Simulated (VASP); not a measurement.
# BiSb (R3m) in VASP: notebook

BiSb is run at these levels: r2SCAN+D4; tasks: single point.

Program: VASP 6.6.1. These are calculated values, not measurements. Logs are shortened: lines on timing, memory, paths and dates and some standing lists are left out, and cuts for length are marked.

### Step 1. The cell of the first run

It takes space group R3m (No. 160, trigonal). Conventional cell: a = 4.331 Å, b = 4.331 Å, c = 11.599 Å, α = 90.00°, β = 90.00°, γ = 120.00°. Within 3.9 Å of Sb (site symmetry 3m) lie 6 Bi at 2.92 to 3.43 Å. Within 3.9 Å of Bi (site symmetry 3m) lie 6 Sb at 2.92 to 3.43 Å.

### Step 2. Single point, r2SCAN+D4

Input file POSCAR:

```
BiSb
1.0
    2.1652706135      1.2501189930      3.8661864725
   -2.1652706135      1.2501189930      3.8661864725
    0.0000000000     -2.5002389585      3.8661864725
Sb Bi
1 1
Direct
    0.7680310000      0.7680310000      0.7680310000
    0.2319670000      0.2319670000      0.2319670000
```

Input file INCAR.step1:

```
ALGO = Normal
EDIFF = 1E-5
ENCUT = 550
GGA = PE
GGA_COMPAT = F
ISMEAR = 0
LASPH = T
LCHARG = F
LREAL = F
LWAVE = T
NBANDS = 17
NELM = 120
PREC = Accurate
SIGMA = 0.01
```

Input file INCAR.step2:

```
ALGO = Normal
EDIFF = 1E-6
ENCUT = 550
GGA_COMPAT = F
ISIF = 2
ISMEAR = 0
ISTART = 1
IVDW = 13
LASPH = T
LCHARG = F
LMIXTAU = T
LREAL = F
LWAVE = F
METAGGA = R2SCAN
NBANDS = 17
NELM = 120
PREC = Accurate
SIGMA = 0.01
VDW_A1 = 0.51559235
VDW_A2 = 5.77342911
VDW_S6 = 1.0
VDW_S8 = 0.6018749
```

Input file KPOINTS:

```
k-points
0
Gamma
  5 5 5
```

Potentials or basis: VASP PAW PBE potentials, release 64 (Sb, Bi_d).

Run with:

```console
$ cat potpaw_PBE.64/Sb/POTCAR potpaw_PBE.64/Bi_d/POTCAR > POTCAR
$ cp INCAR.step1 INCAR
$ mpirun -np 1 vasp_std > vasp.out
$ cp INCAR.step2 INCAR
$ mpirun -np 1 vasp_std > vasp.out
```

OUTCAR:

```text
EDIFF = 1E-6
   ENCUT = 550
   ISIF = 2
   ISMEAR = 0
   ISTART = 1
   IVDW = 13
   LASPH = T
   LREAL = F
   METAGGA = R2SCAN
   NELM = 120
   PREC = Accurate

 ion  position               nearest neighbor table
   1  0.768  0.768  0.768-   2 2.92   2 2.92   2 2.92   2 3.43   2 3.43   2 3.43
   2  0.232  0.232  0.232-   1 2.92   1 2.92   1 2.92   1 3.43   1 3.43   1 3.43

  LATTYP: Found a trigonal (rhomboedric) cell.
 ALAT       =     4.6041928898
 COS(alpha) =     0.5576690383

  Lattice vectors:

 A1 = (   2.1652706135,   1.2501189930,   3.8661864725)
 A2 = (  -2.1652706135,   1.2501189930,   3.8661864725)
 A3 = (   0.0000000000,  -2.5002389585,   3.8661864725)

Analysis of symmetry for initial positions (statically):
=====================================================================
 Subroutine PRICEL returns:
 Original cell was already a primitive cell.

 Routine SETGRP: Setting up the symmetry group for a
 trigonal (rhombohedral) supercell.

 Subroutine GETGRP returns: Found  6 space group operations
 (whereof  6 operations were pure point group operations)
 out of a pool of 12 trial point group operations.

The static configuration has the point symmetry C_3v.

Analysis of symmetry for dynamics (positions and initial velocities):
=====================================================================
 Subroutine PRICEL returns:
 Original cell was already a primitive cell.

 Routine SETGRP: Setting up the symmetry group for a
 trigonal (rhombohedral) supercell.

 Subroutine GETGRP returns: Found  6 space group operations
 (whereof  6 operations were pure point group operations)
 out of a pool of 12 trial point group operations.

The dynamic configuration has the point symmetry C_3v.

 Subroutine INISYM returns: Found  6 space group operations
 (whereof  6 operations are pure point group operations),
 and found     1 'primitive' translations

----------------------------------------------------------------------------------------

                                     Primitive cell

  volume of cell :      62.7910

  direct lattice vectors                    reciprocal lattice vectors
     2.165270614  1.250118993  3.866186472     0.230918019  0.133320607  0.086217615
    -2.165270614  1.250118993  3.866186472    -0.230918019  0.133320607  0.086217615
     0.000000000 -2.500238959  3.866186472     0.000000000 -0.266641215  0.086217581

  length of vectors
     4.604192890  4.604192890  4.604192947     0.280233818  0.280233818  0.280233847

  position of ions in fractional coordinates (direct lattice)
     0.768031000  0.768031000  0.768031000
     0.231967000  0.231967000  0.231967000

  ion indices of the primitive-cell ions
   primitive index   ion index
                 1           1
                 2           2

----------------------------------------------------------------------------------------

 KPOINTS: k-points

Automatic generation of k-mesh.
 Grid dimensions read from file:
 generate k-points for:    5    5    5

 Generating k-lattice:

  Cartesian coordinates                     Fractional coordinates (reciprocal lattice)
     0.046183604  0.026664121  0.017243523     0.200000000  0.000000000  0.000000000
    -0.046183604  0.026664121  0.017243523     0.000000000  0.200000000  0.000000000
     0.000000000 -0.053328243  0.017243516     0.000000000  0.000000000  0.200000000

  Length of vectors
     0.056046764  0.056046764  0.056046769

  Shift w.r.t. Gamma in fractional coordinates (k-lattice)
     0.000000000  0.000000000  0.000000000

 Subroutine IBZKPT returns following result:
 ===========================================

 Found     19 irreducible k-points:

 Following reciprocal coordinates:
            Coordinates               Weight
  0.000000  0.000000  0.000000      1.000000
  0.200000 -0.000000  0.000000      6.000000
  0.400000  0.000000 -0.000000      6.000000
  0.200000  0.200000  0.000000      6.000000
  0.400000  0.200000 -0.000000     12.000000
 -0.400000  0.200000  0.000000     12.000000
[... 11 lines left out ...]
  0.400000  0.400000  0.400000      2.000000
 -0.400000  0.400000  0.400000      6.000000
   k-points           NKPTS =     19   k-points in BZ     NKDIM =     19   number of bands    NBANDS=     17
   number of dos      NEDOS =    301   number of ions     NIONS =      2
   total plane-waves  NPLWV =  46656
   dimension x,y,z NGX =    36 NGY =   36 NGZ =   36
   dimension x,y,z NGXF=    72 NGYF=   72 NGZF=   72
   ions per type =               1   1
   NGX,Y,Z   is equivalent  to a cutoff of  13.00, 13.00, 13.00 a.u.
   NGXF,Y,Z  is equivalent  to a cutoff of  26.00, 26.00, 26.00 a.u.
 SYSTEM =  unknown system
   PREC   = accura    normal or accurate (medium, high low for compatibility)
   ISTART =      1    job   : 0-new  1-cont  2-samecut
   ICHARG =      0    charge: 1-file 2-atom 10-const
   ISPIN  =      1    spin polarized calculation?
   LNONCOLLINEAR =      F non collinear calculations
   LSORBIT =      F    spin-orbit coupling
   LASPH  =      T    aspherical Exc in radial PAW
   ENCUT  =  550.0 eV  40.42 Ry    6.36 a.u.   8.80  8.80  8.80*2*pi/ulx,y,z
   NELM   =    120;   NELMIN=  2; NELMDL=  0     # of ELM steps
   EDIFF  = 0.1E-05   stopping-criterion for ELM
   LREAL  =      F    real-space projection
   EDIFFG = 0.1E-04   stopping-criterion for IOM
   NSW    =      0    number of steps for IOM
   IBRION =     -1    ionic relax: 0-MD 1-quasi-New 2-CG
   NFREE  =      0    steps in history (QN), initial steepest desc. (CG)
   ISIF   =      2    stress and relaxation
   ISYM   =      2    0-nonsym 1-usesym 2-fastsym
   POTIM  = 0.5000    time-step for ionic-motion
   TEBEG  =    0.0;   TEEND  =   0.0 temperature during run
   PSTRESS=    0.0 pullay stress
   NELECT =      20.0000    total number of electrons
   NUPDOWN=      -1.0000    fix difference up-down
   EMIN   =  10.00;   EMAX   =-10.00  energy-range for DOS
   EFERMI =   0.00;   METHOD = LEGACY
   ISMEAR =     0;   SIGMA  =   0.01  broadening in eV -4-tet -1-fermi 0-gaus
   EFERMI_NEDOS =   21; number of points for ismear=-14 and -15
   IALGO  =     38    algorithm
   IMIX   =      4    mixing-type and parameters
     AMIX     =   0.40;   BMIX     =  1.00
     AMIX_MAG =   1.60;   BMIX_MAG =  1.00
  volume/ion in A,a.u.               =      31.40       211.87
  Fermi-wavevector in a.u.,A,eV,Ry     =   1.118027  2.112765 17.007068  1.249984
  Thomas-Fermi vector in A             =   2.254655
   LORBIT       =      0    0 simple, 1 ext, 2 COOP (PROOUT), +10 PAW based schemes
   METAGGA = R2SCAN    functional components
   LHFCALC =     F    Hartree Fock is set to
   AEXX    =    0.0000 exact exchange contribution
   IVDW    =    13    specifies the selected vdW correction
   LEPSILON=     F    determine dielectric tensor
   LRPA    =     F    only Hartree local field effects (RPA)
 non-spin polarized calculation
 Gauss-broadening in eV      SIGMA  =   0.01
  energy-cutoff  :      550.00
  volume of cell :       62.79
 maximum number of plane-waves:      1853
   NGX = 17   NGY = 17   NGZ = 17

 number of electron      20.0000003 magnetization

 Free energy of the ion-electron system (eV)
  ---------------------------------------------------
  ext. energy  EPLUGINS =         0.00000000
  ---------------------------------------------------
  free energy    TOTEN  =       -84.18900624 eV

  energy without entropy =      -84.18900624  energy(sigma->0) =      -84.18900624

 E-fermi :   7.2149     XC(G=0): -10.2954

 val. band max:        7.1642747440   @ k =   0.4000   0.2000   0.2000
 cond. band min:       7.5802789854   @ k =   0.4000   0.0000  -0.0000
 fundamental gap:      0.4160042414
 Fermi energy:         7.2149100658

 k-point     1 :       0.0000    0.0000    0.0000
  band No.  band energies     occupation
      1     -16.5625      2.00000
      2     -16.5625      2.00000
      3     -16.5337      2.00000
      4     -16.5336      2.00000
      5     -16.5336      2.00000
      6      -6.7219      2.00000
[... 9 lines left out ...]
     16      13.2055      0.00000
     17      14.1614      0.00000

 k-point     2 :       0.2000   -0.0000    0.0000
  band No.  band energies     occupation
      1     -16.5671      2.00000
      2     -16.5611      2.00000
      3     -16.5338      2.00000
      4     -16.5316      2.00000
      5     -16.5293      2.00000
      6      -6.2851      2.00000
[... 9 lines left out ...]
     16      13.6906      0.00000
     17      16.8253      0.00000

 k-point     3 :       0.4000    0.0000   -0.0000
  band No.  band energies     occupation
      1     -16.5748      2.00000
      2     -16.5613      2.00000
      3     -16.5343      2.00000
      4     -16.5259      2.00000
      5     -16.5219      2.00000
      6      -5.1193      2.00000
[... 9 lines left out ...]
     16      15.9481      0.00000
     17      17.3178      0.00000

 k-point     4 :       0.2000    0.2000    0.0000
  band No.  band energies     occupation
      1     -16.5705      2.00000
      2     -16.5587      2.00000
      3     -16.5362      2.00000
      4     -16.5295      2.00000
      5     -16.5275      2.00000
      6      -6.1831      2.00000
[... 9 lines left out ...]
     16      14.5952      0.00000
     17      15.6635      0.00000
[... 243 lines left out ...]
      1     -16.5831      2.00000
      2     -16.5556      2.00000
      3     -16.5378      2.00000
      4     -16.5214      2.00000
      5     -16.5178      2.00000
      6      -4.5546      2.00000
[... 9 lines left out ...]
     16      16.7032      0.00000
     17      18.6375      0.00000

 k-point    18 :       0.4000    0.4000    0.4000
  band No.  band energies     occupation
      1     -16.5680      2.00000
      2     -16.5680      2.00000
      3     -16.5307      2.00000
      4     -16.5277      2.00000
      5     -16.5277      2.00000
      6      -5.6394      2.00000
[... 9 lines left out ...]
     16      15.4959      0.00000
     17      17.9919      0.00000

 k-point    19 :      -0.4000    0.4000    0.4000
  band No.  band energies     occupation
      1     -16.5732      2.00000
      2     -16.5640      2.00000
      3     -16.5304      2.00000
      4     -16.5259      2.00000
      5     -16.5259      2.00000
      6      -5.1434      2.00000
[... 9 lines left out ...]
     16      15.3145      0.00000
     17      17.7909      0.00000

------------------------ aborting loop because EDIFF is reached ----------------------------------------

  DFT-D4 for vdW energy calculation

  Edisp (eV):   -0.34002

  FORCE on cell =-STRESS in cart. coord.  units (eV):
  Direction    XX          YY          ZZ          XY          YZ          ZX
  --------------------------------------------------------------------------------------
  -------------------------------------------------------------------------------------
  Total       1.79474     1.79474     1.11494     0.00000    -0.00000     0.00000
  in kB      45.79457    45.79455    28.44883     0.00000    -0.00000     0.00000
  external pressure =       40.01 kB  Pullay stress =        0.00 kB

 VOLUME and BASIS-vectors are now :
 -----------------------------------------------------------------------------
  energy-cutoff  :      550.00
  volume of cell :       62.79
      direct lattice vectors                 reciprocal lattice vectors
     2.165270614  1.250118993  3.866186472     0.230918019  0.133320607  0.086217615
    -2.165270614  1.250118993  3.866186472    -0.230918019  0.133320607  0.086217615
     0.000000000 -2.500238959  3.866186472     0.000000000 -0.266641215  0.086217581

 POSITION                                       TOTAL-FORCE (eV/Angst)
 -----------------------------------------------------------------------------------
      0.00000     -0.00000      8.90805         0.000000      0.000000     -0.339935
      0.00000     -0.00000      2.69048         0.000000     -0.000000      0.339935
 -----------------------------------------------------------------------------------
    total drift:                                0.000000      0.000006     -0.001529

  FREE ENERGIE OF THE ION-ELECTRON SYSTEM (eV)
  ---------------------------------------------------
  free  energy   TOTEN  =       -84.5290245181 eV

  energy  without entropy=      -84.5290245181  energy(sigma->0) =      -84.52902452
```

It took 91 s on 1 thread of Intel Xeon 8259CL, shared host; peak memory 0.22 GiB.

Results:

```
Free energy                : -84.5290 eV
Pressure                   : 4.0 GPa
Largest force              : 0.340 eV/Å
Band gap on the k mesh     : 0.42 eV (least direct gap 0.82 eV)
Dispersion energy per atom : -0.170 eV
```

Forces in eV/Å, atoms in the order of the input:
```
Sb   0.000  0.000 -0.340
Bi   0.000  0.000  0.340
```

Stress tensor (GPa, compression positive):
```
4.58 0.00 0.00
0.00 4.58 0.00
0.00 0.00 2.84
```

Levels at points of the mesh, in eV from the valence-band top:
| k point | band 7 | band 8 | band 9 | band 10 | band 11 | band 12 | band 13 | band 14 |
| --- | --- | --- | --- | --- | --- | --- | --- | --- |
| (0.00, 0.00, 0.00) | -5.91 | -2.09 | -1.63 | -1.63 | 2.35 | 3.07 | 3.07 | 6.03 |

Caveat: the cell stands under pressure; the PAW data sets were made with another functional, which shifts forces and pressure a little; spin-orbit coupling is left out, which moves the levels of the heavy elements; an odd mesh through Γ misses points on the zone boundary, where band edges can lie.

(Part 1 of 3 ends here.)
